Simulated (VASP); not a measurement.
# A single sheet of MnSb2S4: what the settings do to the level below the vacuum, part 5 of 5

Aim: find which settings matter for a slab model of a single sheet of MnSb2S4, and what they cost.

VASP 6.6.1, plane waves and PAW; the level of theory is named at each step.

Still holding for the runs below: The cell holds one magnetic atom, so no antiferromagnetic order fits into it.

So far, highest filled level below the vacuum (eV): step 2 (the base run, PBEsol) 4.69; step 12 (a lower cutoff, ENCUT 280, PBEsol) 4.69; step 13 (another smearing width, SIGMA 0.02, PBEsol) 4.69; step 14 (another smearing width, SIGMA 0.4, PBEsol) 4.70; step 16 (another level, functional LDA, disp none) 4.81.

### Step 17. Another level, functional PBE, disp none

This step: PBE, spin-polarised from a ferromagnetic start (one magnetic atom a cell); plane waves and PAW (S, Sb, Mn) (VASP 6.6.1).

INCAR

```
SYSTEM = MnSb2S4
PREC = Normal
ENCUT = 350
EDIFF = 1E-06
NELM = 120
ISMEAR = 0
SIGMA = 0.05
LREAL = .FALSE.
ALGO = Normal
GGA = PE
NBANDS = 31
ISPIN = 2
MAGMOM = 0 0 0 0 0 0 4
LMAXMIX = 4
LORBIT = 11
LWAVE = .FALSE.
LCHARG = .FALSE.
KPAR = 4
IDIPOL = 3
LDIPOL = .TRUE.
DIPOL = 0.5 0.5 0.5
LVHAR = .TRUE.
LVACPOTAV = .TRUE.
```

POSCAR

```
MnSb2S4
1.0
    6.6217749490      0.0000000000      0.0000000000
    5.5144739990      3.6658532430      0.0000000000
    0.0000000000      0.0000000000     19.7322894801
S Sb Mn
4 2 1
Direct
    0.8304464640      0.8304464640      0.6199123270
    0.1213486480      0.1213486480      0.5283798240
    0.3870434910      0.3870434910      0.4716201760
    0.6779456760      0.6779456760      0.3800876730
    0.4615852900      0.4615852900      0.5893384280
    0.0468068500      0.0468068500      0.4106615720
    0.7541960700      0.7541960700      0.5000000000
```

KPOINTS

```
Automatic mesh
0
Gamma
7 7 1
0 0 0
```

PAW data sets: S, Sb and Mn (PBE family, release 64).

Launch:

```
$ mpirun -np 4 vasp_std
```

What it wrote:

```text
[banner, memory and clock lines left out]
running    4 mpi-ranks, on    1 nodes
[...]
LDA part: xc-table for (Slater+PW92), standard interpolation
 POSCAR, INCAR and KPOINTS ok, starting setup
[...]
entering main loop
       N       E                     dE             d eps       ncg     rms          rms(c)
DAV:   1     0.276044383649E+03    0.27604E+03   -0.10638E+04  1984   0.711E+02
DAV:   2     0.890701532852E+01   -0.26714E+03   -0.25327E+03  2684   0.199E+02
DAV:   3    -0.355698052588E+02   -0.44477E+02   -0.43139E+02  2553   0.808E+01
DAV:   4    -0.382660315513E+02   -0.26962E+01   -0.26628E+01  2851   0.314E+01
[...]
DAV:  29    -0.360288266536E+02   -0.13854E-05   -0.46305E-08  1645   0.999E-04    0.208E-04
DAV:  30    -0.360288279490E+02   -0.12954E-05   -0.57585E-08  1753   0.825E-04    0.136E-04
DAV:  31    -0.360288282442E+02   -0.29518E-06   -0.10139E-08  1615   0.713E-04
 [... a notice as in an earlier step ...]

   1 F= -.36028828E+02 E0= -.36028828E+02  d E =-.232584E-11  mag=     5.0000
```

Elapsed: 2.6 min, on 4 MPI ranks of AMD EPYC 7R43, shared host; peak memory 1.9 GiB.

Parts of OUTCAR (step 17):

```text
  Total       -0.8631489     -0.4892727     -1.1018289     -0.1242707     -0.2456665     -0.8133087
  in kB       -2.8871499     -1.6365700     -3.6855115     -0.4156736     -0.8217309     -2.7204394
  external PRESSURE =      -2.7364104 kB  Pullay stress =       0.0000000 kB

 POSITION                                       TOTAL-FORCE (eV/Angst)
 -----------------------------------------------------------------------------------
     10.07851      3.04429     12.23229         0.133536      0.040336     -0.155343
      1.47272      0.44485     10.42614        -0.151244     -0.045685     -0.239107
      4.69726      1.41884      9.30615         0.151244      0.045685      0.239107
      8.22772      2.48525      7.50000        -0.133536     -0.040336      0.155343
      5.60191      1.69210     11.62900        -0.363166     -0.109697     -0.011619
      0.56806      0.17159      8.10329         0.363166      0.109697      0.011619
      9.15311      2.76477      9.86614         0.000000     -0.000000     -0.000000
 -----------------------------------------------------------------------------------
    total drift:                                0.000032      0.000010      0.000018

  FREE ENERGIE OF THE ION-ELECTRON SYSTEM (eV)
  ---------------------------------------------------
  free  energy   TOTEN  =       -36.0288282442 eV

  energy  without entropy=      -36.0288282442  energy(sigma->0) =      -36.02882824

 magnetization (x)
# of ion       s       p       d       tot
------------------------------------------
    1        0.004   0.029   0.000   0.033
    2        0.011   0.028   0.000   0.040
    3        0.011   0.028   0.000   0.040
    4        0.004   0.029   0.000   0.033
    5        0.001   0.032   0.003   0.036
    6        0.001   0.032   0.003   0.036
    7        0.035   0.028   4.184   4.247
--------------------------------------------------
tot          0.069   0.207   4.189   4.465

[... 2 parts as in an earlier step ...]

[... 1 further part left out ...]
[key lines of the parts left out:]
E-fermi :  -1.0177
```

Against the base run its depth below the vacuum changes by -0.02 eV.

### Step 18. Another level, functional RPBE, disp none

This step: RPBE, spin-polarised from a ferromagnetic start (one magnetic atom a cell); plane waves and PAW (S, Sb, Mn) (VASP 6.6.1).

INCAR: that of step 17 with these lines changed.

```diff
@@ -9,3 +9,3 @@
 ALGO = Normal
-GGA = PE
+GGA = RP
 NBANDS = 31
```

POSCAR is that of step 17.

KPOINTS is that of step 17.

Launch:

```
$ mpirun -np 4 vasp_std
```

What it wrote:

```text
[... set-up lines as in an earlier step ...]
 entering main loop
       N       E                     dE             d eps       ncg     rms          rms(c)
DAV:   1     0.276981482733E+03    0.27698E+03   -0.10629E+04  1984   0.711E+02
DAV:   2     0.111189510186E+02   -0.26586E+03   -0.25175E+03  2660   0.198E+02
DAV:   3    -0.334220883126E+02   -0.44541E+02   -0.43141E+02  2530   0.808E+01
DAV:   4    -0.362478349204E+02   -0.28257E+01   -0.27887E+01  2875   0.323E+01
[...]
DAV:  28    -0.340513224136E+02   -0.29689E-05   -0.14065E-07  1843   0.183E-03    0.206E-04
DAV:  29    -0.340513243869E+02   -0.19733E-05   -0.16209E-07  1784   0.178E-03    0.158E-04
DAV:  30    -0.340513245378E+02   -0.15090E-06   -0.29350E-08  1643   0.121E-03
 [... a notice as in an earlier step ...]

   1 F= -.34051325E+02 E0= -.34051325E+02  d E =-.164388E-15  mag=     5.0000
```

Elapsed: 2.1 min, on 4 MPI ranks; peak memory 1.9 GiB.

From OUTCAR (step 18):

```text
  Total        0.9450639      1.4502522      0.1743729     -0.1679169     -0.2546548     -0.8430653
  in kB        3.1611476      4.8509539      0.5832604     -0.5616657     -0.8517957     -2.8199723
  external PRESSURE =       2.8651207 kB  Pullay stress =       0.0000000 kB

 POSITION                                       TOTAL-FORCE (eV/Angst)
 -----------------------------------------------------------------------------------
     10.07851      3.04429     12.23229         0.116199      0.035099      0.031043
      1.47272      0.44485     10.42614        -0.217627     -0.065736     -0.186990
      4.69726      1.41884      9.30615         0.217627      0.065736      0.186990
      8.22772      2.48525      7.50000        -0.116199     -0.035099     -0.031043
      5.60191      1.69210     11.62900        -0.327165     -0.098823      0.084604
      0.56806      0.17159      8.10329         0.327165      0.098823     -0.084604
      9.15311      2.76477      9.86614        -0.000000      0.000000      0.000000
 -----------------------------------------------------------------------------------
    total drift:                                0.000032      0.000010      0.000010

  FREE ENERGIE OF THE ION-ELECTRON SYSTEM (eV)
  ---------------------------------------------------
  free  energy   TOTEN  =       -34.0513245378 eV

  energy  without entropy=      -34.0513245378  energy(sigma->0) =      -34.05132454

 magnetization (x)
# of ion       s       p       d       tot
------------------------------------------
    1        0.004   0.027   0.000   0.031
    2        0.011   0.025   0.000   0.036
    3        0.011   0.025   0.000   0.036
    4        0.004   0.027   0.000   0.031
    5        0.001   0.031   0.003   0.035
    6        0.001   0.031   0.003   0.035
    7        0.036   0.029   4.207   4.272
--------------------------------------------------
tot          0.069   0.195   4.212   4.476

[... 2 parts as in an earlier step ...]

[... 1 further part left out ...]
[key lines of the parts left out:]
E-fermi :  -0.9047
```

Against the base run its depth below the vacuum changes by -0.08 eV.

### Step 19. Another level, functional optB88-vdW, disp nonlocal

This step: optB88-vdW, spin-polarised from a ferromagnetic start (one magnetic atom a cell); plane waves and PAW (S, Sb, Mn) (VASP 6.6.1).

INCAR: that of step 18 with these lines changed.

```diff
@@ -9,3 +9,8 @@
 ALGO = Normal
-GGA = RP
+GGA = BO
+AGGAC = 0
+LUSE_VDW = .TRUE.
+PARAM1 = 0.1833333333
+PARAM2 = 0.22
+LASPH = .TRUE.
 NBANDS = 31
```

POSCAR is that of step 18.

KPOINTS is that of step 18.

Launch:

```
$ mpirun -np 4 vasp_std
```

What it wrote:

```text
[banner, memory and clock lines left out]
running    4 mpi-ranks, on    1 nodes
[...]
|                                                                             |
|               ----> ADVICE to this user running VASP <----                  |
|                                                                             |
|     You have switched on vdW-DFT.                                           |
|     This routine was written and supplied by Jiri Klimes. We recommend      |
|     that you carefully read and cite the following publications:            |
|       J. Klimes, D.R. Bowler, A. Michelides                                 |
|          J. Phys.: Cond Matt. 22 022201 (2010)                              |
|       J. Klimes, D.R. Bowler, A. Michelides                                 |
|          Phys. Rev. B. 83, 195131 (2011)                                    |
|     and references therein.                                                 |
|                                                                             |

 [... a notice as in an earlier step ...]

 LDA part: xc-table for (Slater+PW92), standard interpolation
 POSCAR, INCAR and KPOINTS ok, starting setup
[...]
entering main loop
       N       E                     dE             d eps       ncg     rms          rms(c)
DAV:   1     0.284008824839E+03    0.28401E+03   -0.10560E+04  1984   0.711E+02
DAV:   2     0.223130785127E+02   -0.26170E+03   -0.24623E+03  2646   0.194E+02
DAV:   3    -0.224707450385E+02   -0.44784E+02   -0.43577E+02  2554   0.808E+01
DAV:   4    -0.252041067821E+02   -0.27334E+01   -0.26953E+01  2859   0.317E+01
[...]
DAV:  39    -0.229253866250E+02    0.10837E-05   -0.88427E-06  1782   0.159E-02    0.369E-04
DAV:  40    -0.229253854679E+02    0.11570E-05   -0.12390E-05  1806   0.183E-02    0.330E-04
DAV:  41    -0.229253863450E+02   -0.87705E-06   -0.95417E-06  1744   0.159E-02
 [... a notice as in an earlier step ...]

   1 F= -.22925386E+02 E0= -.22925386E+02  d E =-.241599E-14  mag=     5.0000
```

Wall time 7.3 min (4 MPI ranks); peak memory 3.6 GiB; 29 min of CPU time.

Parts of OUTCAR (step 19):

```text
  Total       -0.8817562     -0.3950490     -0.4385142     -0.1617740     -0.2675926     -0.8858709
  in kB       -2.9493896     -1.3214009     -1.4667877     -0.5411185     -0.8950715     -2.9631528
  external PRESSURE =      -1.9125261 kB  Pullay stress =       0.0000000 kB

 POSITION                                       TOTAL-FORCE (eV/Angst)
 -----------------------------------------------------------------------------------
     10.07851      3.04429     12.23229        -0.006555     -0.001980     -0.135267
      1.47272      0.44485     10.42614        -0.058070     -0.017541     -0.160668
      4.69726      1.41884      9.30615         0.058070      0.017541      0.160668
      8.22772      2.48525      7.50000         0.006555      0.001980      0.135267
      5.60191      1.69210     11.62900        -0.225233     -0.068033      0.125634
      0.56806      0.17159      8.10329         0.225233      0.068033     -0.125634
      9.15311      2.76477      9.86614        -0.000000      0.000000      0.000000
 -----------------------------------------------------------------------------------
    total drift:                                0.000037      0.000011     -0.000072

  FREE ENERGIE OF THE ION-ELECTRON SYSTEM (eV)
  ---------------------------------------------------
  free  energy   TOTEN  =       -22.9253863450 eV

  energy  without entropy=      -22.9253863450  energy(sigma->0) =      -22.92538634

 magnetization (x)
# of ion       s       p       d       tot
------------------------------------------
    1        0.004   0.031   0.000   0.036
    2        0.011   0.034   0.000   0.045
    3        0.011   0.034   0.000   0.045
    4        0.004   0.031   0.000   0.036
    5        0.002   0.033   0.003   0.037
    6        0.002   0.033   0.003   0.037
    7        0.033   0.026   4.170   4.229
--------------------------------------------------
tot          0.068   0.221   4.175   4.464

[... 2 parts as in an earlier step ...]

[... 1 further part left out ...]
[key lines of the parts left out:]
E-fermi :  -1.1697
```

Against the base run its depth below the vacuum changes by +0.20 eV.

### Step 20. Another level, functional r2SCAN, disp none

This step: r2SCAN, spin-polarised from a ferromagnetic start (one magnetic atom a cell); plane waves and PAW (S, Sb, Mn) (VASP 6.6.1).

INCAR: that of step 19 with these lines changed.

```diff
@@ -9,7 +9,3 @@
 ALGO = Normal
-GGA = BO
-AGGAC = 0
-LUSE_VDW = .TRUE.
-PARAM1 = 0.1833333333
-PARAM2 = 0.22
+METAGGA = R2SCAN
 LASPH = .TRUE.
```

POSCAR is that of step 19.

KPOINTS is that of step 19.

Launch:

```
$ mpirun -np 4 vasp_std
```

What it wrote:

```text
[banner, memory and clock lines left out]
running    4 mpi-ranks, on    1 nodes
[...]
[... a notice as in an earlier step ...]

 LDA part: xc-table for (None), standard interpolation
 POSCAR, INCAR and KPOINTS ok, starting setup
[...]
entering main loop
       N       E                     dE             d eps       ncg     rms          rms(c)
DAV:   1     0.209710076816E+03    0.20971E+03   -0.10791E+04  1984   0.718E+02
DAV:   2    -0.627141036015E+02   -0.27242E+03   -0.25874E+03  2636   0.204E+02
DAV:   3    -0.107932233859E+03   -0.45218E+02   -0.43820E+02  2554   0.828E+01
DAV:   4    -0.110668296539E+03   -0.27361E+01   -0.27002E+01  2868   0.318E+01
[...]
DAV:  27    -0.101649884021E+03   -0.31612E-04   -0.21528E-05  2683   0.627E-02    0.183E-02
DAV:  28    -0.101649903105E+03   -0.19084E-04   -0.13647E-05  2651   0.310E-02    0.620E-03
DAV:  29    -0.101649903572E+03   -0.46687E-06   -0.21495E-06  1923   0.118E-02
 [... a notice as in an earlier step ...]

   1 F= -.10164990E+03 E0= -.10164990E+03  d E =-.693492E-15  mag=     4.9995
```

Run time: 5.5 min. Hardware: 4 MPI ranks; peak memory 2 GiB; 22 min of CPU time.

From OUTCAR (step 20):

```text
  Total       -1.7936918     -1.4298344     -1.8155984     -0.1209406     -0.3196718     -1.0583234
  in kB       -5.9997264     -4.7826584     -6.0730017     -0.4045348     -1.0692715     -3.5399899
  external PRESSURE =      -5.6184622 kB  Pullay stress =       0.0000000 kB

 POSITION                                       TOTAL-FORCE (eV/Angst)
 -----------------------------------------------------------------------------------
     10.07851      3.04429     12.23229         0.321282      0.097046     -0.191018
      1.47272      0.44485     10.42614        -0.322016     -0.097267     -0.461097
      4.69726      1.41884      9.30615         0.322016      0.097267      0.461097
      8.22772      2.48525      7.50000        -0.321282     -0.097046      0.191018
      5.60191      1.69210     11.62900        -0.631514     -0.190754     -0.089693
      0.56806      0.17159      8.10329         0.631514      0.190754      0.089693
      9.15311      2.76477      9.86614        -0.000000      0.000000      0.000000
 -----------------------------------------------------------------------------------
    total drift:                               -0.000007     -0.000002      0.000041

  FREE ENERGIE OF THE ION-ELECTRON SYSTEM (eV)
  ---------------------------------------------------
  free  energy   TOTEN  =      -101.6499035719 eV

  energy  without entropy=     -101.6499035719  energy(sigma->0) =     -101.64990357

 magnetization (x)
# of ion       s       p       d       tot
------------------------------------------
    1        0.005   0.022   0.000   0.027
    2        0.011   0.021   0.000   0.032
    3        0.011   0.021   0.000   0.032
    4        0.005   0.022   0.000   0.027
    5        0.001   0.025   0.002   0.028
    6        0.001   0.025   0.002   0.028
    7        0.041   0.029   4.328   4.398
--------------------------------------------------
tot          0.074   0.164   4.332   4.570

[... 2 parts as in an earlier step ...]

[... 1 further part left out ...]
[key lines of the parts left out:]
E-fermi :  -1.3191
```

Against the base run its depth below the vacuum changes by +0.33 eV.

### Step 21. Side by side

Times are for 4 MPI ranks of AMD EPYC 7R43, shared host. The series side by side:

```csv
no.,functional,highest filled level below the vacuum (eV),time,memory (GiB)
1,LDA,4.813,2.1 min,1.5
2,PBE,4.670,2.6 min,1.9
3,RPBE,4.611,2.1 min,1.9
4,optB88-vdW,4.893,7.3 min,3.6
5,r2SCAN,5.026,5.5 min,2.0
```

### Step 22. All runs together

This step: slab, study of settings, base PBEsol; plane waves and PAW (VASP 6.6.1).

No new run; the numbers come from the runs before.

Numbers from this step:

```yaml
highest_filled_level_below_the_vacuum: 4.694 eV
```

Energies of other functionals are not comparable and are left out. All runs:

```csv
change from the base run,level below the vacuum (eV),shift (eV),energy change (meV/atom),core seconds
base,4.694,0,0,608
mesh 2 x 2,4.71,0.017,68.3,136
mesh 4 x 4,4.709,0.015,1,340
mesh 10 x 10,4.704,0.01,-0.2,1020
vacuum 5 A,-,-,1.3,172
vacuum 8 A,4.685,-0.009,-0.1,288
vacuum 24 A,4.695,0.001,0.1,1064
cutoff 210 eV,4.699,0.005,54.9,252
cutoff 280 eV,4.692,-0.002,3,468
smearing 0.02 eV,4.694,0,0,640
smearing 0.4 eV,4.697,0.003,1.5,704.4
LDA,4.813,0.119,-,504
PBE,4.67,-0.023,-,632
RPBE,4.611,-0.083,-,500
optB88-vdW,4.893,0.199,-,1748
r2SCAN,5.026,0.332,-,1324
```

### Step 23. What came out

| Item | Value |
| --- | --- |
| highest filled level below the vacuum | 4.69 eV |

In words: The base run puts the highest filled level 4.69 eV below the vacuum at the upper face. Among the meshes tried the largest shift is 0.02 eV (mesh 2 x 2, at 0.22 times the cost). The vacuum widths shift it by about 0.01 eV or less. The lower cutoffs shift it by about 0.01 eV or less. The smearing widths shift it by about 0.01 eV or less. With vacuum 5 A the program printed no vacuum level, so no level is given there, and the line on vacuum widths holds for the others alone. The functionals span 0.41 eV, from RPBE to r2SCAN. The program warns that it found no field-free region at its default tolerance, also in runs whose level could not be checked against a flat part of the potential; that adds doubt to those levels. The thickness of the slab was not varied, and the small cell can't reconstruct. Costs come from a shared host, and the base run also writes a finer density of states, so small ratios mean little. All runs hold the atoms as cut and share one family of PAW data sets, so relaxation and each functional's own lattice are left out. LASPH is on in the runs with optB88-vdW and r2SCAN and off in those with LDA, PBE, PBEsol and RPBE, so these rows differ in more than the functional.

[Lines on the potential files, build, host, timing and source positions are cut from VASP's logs without a mark.]

[Logs are printed without paths, hosts, clocks, repeated set-up lines and the standing remarks that a program may print on its own settings, such as how far it seeks lower states.]

[Hosts, paths, dates, database ids (printed as entryN), source tags and the programs' standing remarks are cut or masked in the printed files.]

[In band tables of VASP the shares of atoms and orbitals are scaled to a sum of 1 inside the atoms' spheres.]

[Runs that stopped without an error message from VASP are left out.]
